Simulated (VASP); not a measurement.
# LaInPt4 (F-43m) in VASP: a series of runs

The runs below take LaInPt4 through single point, with PBEsol.

Program: VASP 6.6.1. These are calculated values, not measurements. Logs are shortened: lines on timing, memory, paths and dates and some standing lists are left out, and cuts for length are marked.

## 1. The cell of the first run

The structure is cubic, space group F-43m (No. 216). Conventional cell: a = 7.638 Å, b = 7.638 Å, c = 7.638 Å, α = 90.00°, β = 90.00°, γ = 90.00°. Within 4.2 Å of La (site symmetry -43m) lie 12 Pt at 3.17 Å and 4 In at 3.31 Å. Within 4.2 Å of In (site symmetry -43m) lie 12 Pt at 3.16 Å and 4 La at 3.31 Å. Pt (site symmetry 3m) has 6 Pt at 2.69 to 2.71 Å and 3 In at 3.16 Å and 3 La at 3.17 Å within 3.5 Å.

## 2. Single point, PBEsol

INCAR reads:

```
PREC = Accurate
ENCUT = 520
EDIFF = 1E-6
ISMEAR = -1
SIGMA = 0.05
LREAL = False
LASPH = True
NELM = 80
ALGO = Normal
ISIF = 2
LWAVE = False
LCHARG = False
GGA = PS
NBANDS = 41
```

KPOINTS reads:

```
Automatic mesh
0
Gamma
  7 7 7
```

POSCAR reads:

```
LaInPt4
1.0
    0.0000000000      3.8189288337      3.8189288337
    3.8189288337      0.0000000000      3.8189288337
    3.8189288337      3.8189288337      0.0000000000
La In Pt
1 1 4
Direct
    0.0000000000      0.0000000000      0.0000000000
    0.2500000000      0.2500000000      0.2500000000
    0.6243256229      0.1270231314      0.6243256229
    0.6243256229      0.6243256229      0.1270231314
    0.6243256229      0.6243256229      0.6243256229
    0.1270231314      0.6243256229      0.6243256229
```

Potentials or basis: VASP PAW PBE potentials, release 64 (La, In_d, Pt).

Launch:

```
$ cat potpaw_PBE.64/La/POTCAR potpaw_PBE.64/In_d/POTCAR potpaw_PBE.64/Pt/POTCAR > POTCAR
$ mpirun -np 1 vasp_std > vasp.out
```

OUTCAR:

```text
PREC = Accurate
   ENCUT = 520
   EDIFF = 1E-6
   ISMEAR = -1
   LREAL = False
   LASPH = True
   NELM = 80
   ISIF = 2
   GGA = PS

 ion  position               nearest neighbor table
   1  0.000  0.000  0.000-   3 3.17   4 3.17   6 3.17   5 3.17   5 3.17   5 3.17   3 3.17   3 3.17
                             6 3.17   4 3.17   4 3.17   6 3.17   2 3.31   2 3.31   2 3.31   2 3.31
   2  0.250  0.250  0.250-   3 3.16   6 3.16   4 3.16   6 3.16   3 3.16   4 3.16   5 3.16   5 3.16
                             5 3.16   6 3.16   3 3.16   4 3.16   1 3.31   1 3.31   1 3.31   1 3.31
   3  0.624  0.127  0.624-   4 2.69   5 2.69   6 2.69   6 2.71   4 2.71   5 2.71   2 3.16   2 3.16
                             2 3.16   1 3.17   1 3.17   1 3.17
   4  0.624  0.624  0.127-   3 2.69   5 2.69   6 2.69   3 2.71   6 2.71   5 2.71   2 3.16   2 3.16
                             2 3.16   1 3.17   1 3.17   1 3.17
   5  0.624  0.624  0.624-   3 2.69   4 2.69   6 2.69   6 2.71   3 2.71   4 2.71   2 3.16   2 3.16
                             2 3.16   1 3.17   1 3.17   1 3.17
   6  0.127  0.624  0.624-   3 2.69   4 2.69   5 2.69   3 2.71   4 2.71   5 2.71   2 3.16   2 3.16
                             2 3.16   1 3.17   1 3.17   1 3.17

  LATTYP: Found a face centered cubic cell.
 ALAT       =     7.6378576674

  Lattice vectors:

 A1 = (   0.0000000000,   3.8189288337,   3.8189288337)
 A2 = (   3.8189288337,   0.0000000000,   3.8189288337)
 A3 = (   3.8189288337,   3.8189288337,   0.0000000000)

Analysis of symmetry for initial positions (statically):
=====================================================================
 Subroutine PRICEL returns:
 Original cell was already a primitive cell.

 Routine SETGRP: Setting up the symmetry group for a
 face centered cubic supercell.

 Subroutine GETGRP returns: Found 24 space group operations
 (whereof 24 operations were pure point group operations)
 out of a pool of 48 trial point group operations.

The static configuration has the point symmetry T_d .

Analysis of symmetry for dynamics (positions and initial velocities):
=====================================================================
 Subroutine PRICEL returns:
 Original cell was already a primitive cell.

 Routine SETGRP: Setting up the symmetry group for a
 face centered cubic supercell.

 Subroutine GETGRP returns: Found 24 space group operations
 (whereof 24 operations were pure point group operations)
 out of a pool of 48 trial point group operations.

The dynamic configuration has the point symmetry T_d .

 Subroutine INISYM returns: Found 24 space group operations
 (whereof 24 operations are pure point group operations),
 and found     1 'primitive' translations

----------------------------------------------------------------------------------------

                                     Primitive cell

  volume of cell :     111.3922

  direct lattice vectors                    reciprocal lattice vectors
     0.000000000  3.818928834  3.818928834    -0.130926766  0.130926766  0.130926766
     3.818928834  0.000000000  3.818928834     0.130926766 -0.130926766  0.130926766
     3.818928834  3.818928834  0.000000000     0.130926766  0.130926766 -0.130926766

  length of vectors
     5.400780950  5.400780950  5.400780950     0.226771810  0.226771810  0.226771810

  position of ions in fractional coordinates (direct lattice)
     0.000000000  0.000000000  0.000000000
     0.250000000  0.250000000  0.250000000
     0.624325623  0.127023131  0.624325623
     0.624325623  0.624325623  0.127023131
     0.624325623  0.624325623  0.624325623
     0.127023131  0.624325623  0.624325623

  ion indices of the primitive-cell ions
   primitive index   ion index
                 1           1
                 2           2
                 3           3
                 4           4
                 5           5
                 6           6

----------------------------------------------------------------------------------------

 KPOINTS: Automatic mesh

Automatic generation of k-mesh.
 Grid dimensions read from file:
 generate k-points for:    7    7    7

 Generating k-lattice:

  Cartesian coordinates                     Fractional coordinates (reciprocal lattice)
    -0.018703824  0.018703824  0.018703824     0.142857143  0.000000000  0.000000000
     0.018703824 -0.018703824  0.018703824     0.000000000  0.142857143  0.000000000
     0.018703824  0.018703824 -0.018703824     0.000000000  0.000000000  0.142857143

  Length of vectors
     0.032395973  0.032395973  0.032395973

  Shift w.r.t. Gamma in fractional coordinates (k-lattice)
     0.000000000  0.000000000  0.000000000

 Subroutine IBZKPT returns following result:
 ===========================================

 Found     20 irreducible k-points:

 Following reciprocal coordinates:
            Coordinates               Weight
  0.000000  0.000000  0.000000      1.000000
  0.142857  0.000000  0.000000      8.000000
  0.285714  0.000000  0.000000      8.000000
  0.428571  0.000000  0.000000      8.000000
  0.142857  0.142857  0.000000      6.000000
  0.285714  0.142857  0.000000     24.000000
[... 12 lines left out ...]
 -0.428571  0.428571  0.142857     24.000000
 -0.285714  0.428571  0.142857     24.000000
   k-points           NKPTS =     20   k-points in BZ     NKDIM =     20   number of bands    NBANDS=     41
   number of dos      NEDOS =    301   number of ions     NIONS =      6
   total plane-waves  NPLWV =  64000
   dimension x,y,z NGX =    40 NGY =   40 NGZ =   40
   dimension x,y,z NGXF=    80 NGYF=   80 NGZF=   80
   ions per type =               1   1   4
   NGX,Y,Z   is equivalent  to a cutoff of  12.31, 12.31, 12.31 a.u.
   NGXF,Y,Z  is equivalent  to a cutoff of  24.63, 24.63, 24.63 a.u.
 SYSTEM =  unknown system
   PREC   = accura    normal or accurate (medium, high low for compatibility)
   ISTART =      0    job   : 0-new  1-cont  2-samecut
   ICHARG =      2    charge: 1-file 2-atom 10-const
   ISPIN  =      1    spin polarized calculation?
   LNONCOLLINEAR =      F non collinear calculations
   LSORBIT =      F    spin-orbit coupling
   LASPH  =      T    aspherical Exc in radial PAW
   ENCUT  =  520.0 eV  38.22 Ry    6.18 a.u.  10.04 10.04 10.04*2*pi/ulx,y,z
   NELM   =     80;   NELMIN=  2; NELMDL= -5     # of ELM steps
   EDIFF  = 0.1E-05   stopping-criterion for ELM
   LREAL  =      F    real-space projection
   EDIFFG = 0.1E-04   stopping-criterion for IOM
   NSW    =      0    number of steps for IOM
   IBRION =     -1    ionic relax: 0-MD 1-quasi-New 2-CG
   NFREE  =      0    steps in history (QN), initial steepest desc. (CG)
   ISIF   =      2    stress and relaxation
   ISYM   =      2    0-nonsym 1-usesym 2-fastsym
   POTIM  = 0.5000    time-step for ionic-motion
   TEBEG  =    0.0;   TEEND  =   0.0 temperature during run
   PSTRESS=    0.0 pullay stress
   NELECT =      64.0000    total number of electrons
   NUPDOWN=      -1.0000    fix difference up-down
   EMIN   =  10.00;   EMAX   =-10.00  energy-range for DOS
   EFERMI =   0.00;   METHOD = LEGACY
   ISMEAR =    -1;   SIGMA  =   0.05  broadening in eV -4-tet -1-fermi 0-gaus
   EFERMI_NEDOS =   21; number of points for ismear=-14 and -15
   IALGO  =     38    algorithm
   IMIX   =      4    mixing-type and parameters
     AMIX     =   0.40;   BMIX     =  1.00
     AMIX_MAG =   1.60;   BMIX_MAG =  1.00
  volume/ion in A,a.u.               =      18.57       125.29
  Fermi-wavevector in a.u.,A,eV,Ry     =   1.360974  2.571869 25.201406  1.852251
  Thomas-Fermi vector in A             =   2.487590
   LORBIT       =      0    0 simple, 1 ext, 2 COOP (PROOUT), +10 PAW based schemes
   GGA     = PS    functional components
   LHFCALC =     F    Hartree Fock is set to
   AEXX    =    0.0000 exact exchange contribution
   IVDW    =     0    specifies the selected vdW correction
   LEPSILON=     F    determine dielectric tensor
   LRPA    =     F    only Hartree local field effects (RPA)
 non-spin polarized calculation
  energy-cutoff  :      520.00
  volume of cell :      111.39
 maximum number of plane-waves:      3010
   NGX = 21   NGY = 21   NGZ = 21

 number of electron      63.9999996 magnetization

 Free energy of the ion-electron system (eV)
  ---------------------------------------------------
  ext. energy  EPLUGINS =         0.00000000
  ---------------------------------------------------
  free energy    TOTEN  =       -41.12532496 eV

  energy without entropy =      -41.10274215  energy(sigma->0) =      -41.11403356

 E-fermi :  10.5255     XC(G=0): -12.4056

 val. band max:       10.4220703475   @ k =  -0.4286   0.1429   0.0000
 cond. band min:      10.5487339902   @ k =  -0.4286   0.2857   0.0000
 fundamental gap:      0.1266636427
 Fermi energy:        10.5255182782

 k-point     1 :       0.0000    0.0000    0.0000
  band No.  band energies     occupation
      1     -21.5128      2.00000
      2      -5.5467      2.00000
      3      -5.5467      2.00000
      4      -5.5467      2.00000
      5      -4.1482      2.00000
      6      -4.1482      2.00000
[... 33 lines left out ...]
     40      13.4628      0.00000
     41      13.4890      0.00000

 k-point     2 :       0.1429    0.0000    0.0000
  band No.  band energies     occupation
      1     -21.5119      2.00000
      2      -5.5603      2.00000
      3      -5.5421      2.00000
      4      -5.5421      2.00000
      5      -4.1503      2.00000
      6      -4.1503      2.00000
[... 33 lines left out ...]
     40      13.4821      0.00000
     41      13.5005      0.00000

 k-point     3 :       0.2857    0.0000    0.0000
  band No.  band energies     occupation
      1     -21.5099      2.00000
      2      -5.5842      2.00000
      3      -5.5322      2.00000
      4      -5.5322      2.00000
      5      -4.1535      2.00000
      6      -4.1535      2.00000
[... 699 lines left out ...]
      2      -5.5812      2.00000
      3      -5.5290      2.00000
      4      -5.5242      2.00000
      5      -4.1710      2.00000
      6      -4.1580      2.00000
[... 33 lines left out ...]
     40      13.5087      0.00000
     41      13.5678      0.00000

 k-point    20 :      -0.2857    0.4286    0.1429
  band No.  band energies     occupation
      1     -21.5066      2.00000
      2      -5.5790      2.00000
      3      -5.5303      2.00000
      4      -5.5221      2.00000
      5      -4.1689      2.00000
      6      -4.1658      2.00000
[... 33 lines left out ...]
     40      13.5027      0.00000
     41      13.5086      0.00000

------------------------ aborting loop because EDIFF is reached ----------------------------------------

  FORCE on cell =-STRESS in cart. coord.  units (eV):
  Direction    XX          YY          ZZ          XY          YZ          ZX
  --------------------------------------------------------------------------------------
  -------------------------------------------------------------------------------------
  Total       -0.1483823     -0.1483823     -0.1483823      0.0000000      0.0000000     -0.0000000
  in kB       -2.1342137     -2.1342137     -2.1342137      0.0000000      0.0000000     -0.0000000
  external PRESSURE =      -2.1342137 kB  Pullay stress =       0.0000000 kB

 VOLUME and BASIS-vectors are now :
 -----------------------------------------------------------------------------
  energy-cutoff  :      520.00
  volume of cell :      111.39
      direct lattice vectors                 reciprocal lattice vectors
     0.000000000  3.818928834  3.818928834    -0.130926766  0.130926766  0.130926766
     3.818928834  0.000000000  3.818928834     0.130926766 -0.130926766  0.130926766
     3.818928834  3.818928834  0.000000000     0.130926766  0.130926766 -0.130926766

 POSITION                                       TOTAL-FORCE (eV/Angst)
 -----------------------------------------------------------------------------------
      0.00000      0.00000      0.00000        -0.000000     -0.000000     -0.000000
      1.90946      1.90946      1.90946        -0.000000     -0.000000     -0.000000
      2.86935      4.76851      2.86935         0.001306     -0.001306      0.001306
      2.86935      2.86935      4.76851         0.001306      0.001306     -0.001306
      4.76851      4.76851      4.76851        -0.001306     -0.001306     -0.001306
      4.76851      2.86935      2.86935        -0.001306      0.001306      0.001306
 -----------------------------------------------------------------------------------
    total drift:                               -0.000000     -0.000000     -0.000000

  FREE ENERGIE OF THE ION-ELECTRON SYSTEM (eV)
  ---------------------------------------------------
  free  energy   TOTEN  =       -41.1253249600 eV

  energy  without entropy=      -41.1027421527  energy(sigma->0) =      -41.11403356
```

It took 72 s on 1 thread of Intel Xeon 6975P-C (Granite Rapids), shared host; peak memory 0.3 GiB.

Results:

* Free energy: -41.1253 eV
* Pressure: -0.2 GPa
* Band gap on the k mesh: zero (bands 32 and 33 overlap by 0.68 eV)

Forces on the atoms (eV/Å):
```
La   0.000  0.000  0.000
In   0.000  0.000  0.000
Pt   0.001 -0.001  0.001
Pt   0.001  0.001 -0.001
Pt  -0.001 -0.001 -0.001
Pt  -0.001  0.001  0.001
```

Caveat: the PAW data sets were made with another functional, which shifts forces and pressure a little; spin-orbit coupling is left out, which moves the levels of the heavy elements.

## 3. Single point, PBEsol

INCAR reads:

```
SYSTEM = LaInPt4
PREC     = Accurate       ! precision mode
ENCUT    = 520            ! plane-wave cutoff, eV
EDIFF    = 1E-6           ! SCF threshold, eV
ISMEAR   = -1             ! smearing method
SIGMA    = 0.05           ! smearing width, eV
LREAL    = .False.        ! projectors in reciprocal space
LASPH    = .True.         ! aspherical terms in the spheres
NELM     = 100            ! most SCF steps
ALGO     = Normal         ! electronic algorithm
ISIF     = 2              ! what is computed and relaxed
LWAVE    = .False.        ! write WAVECAR
LCHARG   = .False.        ! write CHGCAR
GGA      = PS             ! functional
NBANDS   = 41             ! bands
```

KPOINTS reads:

```
Automatic mesh
0
Gamma
  7 7 7
  0 0 0
```

POSCAR is that of step 2.

Potentials or basis: VASP PAW PBE potentials, release 64 (La, In_d, Pt).

Launch:

```
$ cat potpaw_PBE.64/La/POTCAR potpaw_PBE.64/In_d/POTCAR potpaw_PBE.64/Pt/POTCAR > POTCAR
$ mpirun -np 1 vasp_std > vasp.out
```

Run time: 68 s. Hardware: 1 thread of Intel Xeon 6975P-C (Granite Rapids), shared host; peak memory 0.3 GiB.

The run converged. Its results:

- Free energy: -41.1253 eV
- Pressure: -0.2 GPa
- Band gap on the k mesh: zero (bands 32 and 33 overlap by 0.68 eV)

Forces on the atoms (eV/Å):
```
La   0.000  0.000  0.000
In   0.000  0.000  0.000
Pt   0.001 -0.001  0.001
Pt   0.001  0.001 -0.001
Pt  -0.001 -0.001 -0.001
Pt  -0.001  0.001  0.001
```

Levels at points of the mesh, in eV from the Fermi level:
| k point | band 28 | band 29 | band 30 | band 31 | band 32 | band 33 | band 34 | band 35 | band 36 | band 37 |
| --- | --- | --- | --- | --- | --- | --- | --- | --- | --- | --- |
| (0.00, 0.00, 0.00) | -0.86 | -0.66 | -0.66 | -0.66 | 0.57 | 0.57 | 0.64 | 0.64 | 0.64 | 1.30 |

Caveat: the PAW data sets were made with another functional, which shifts forces and pressure a little; spin-orbit coupling is left out, which moves the levels of the heavy elements.

The gap in the log of VASP goes by the Fermi energy; the results here count the filled bands.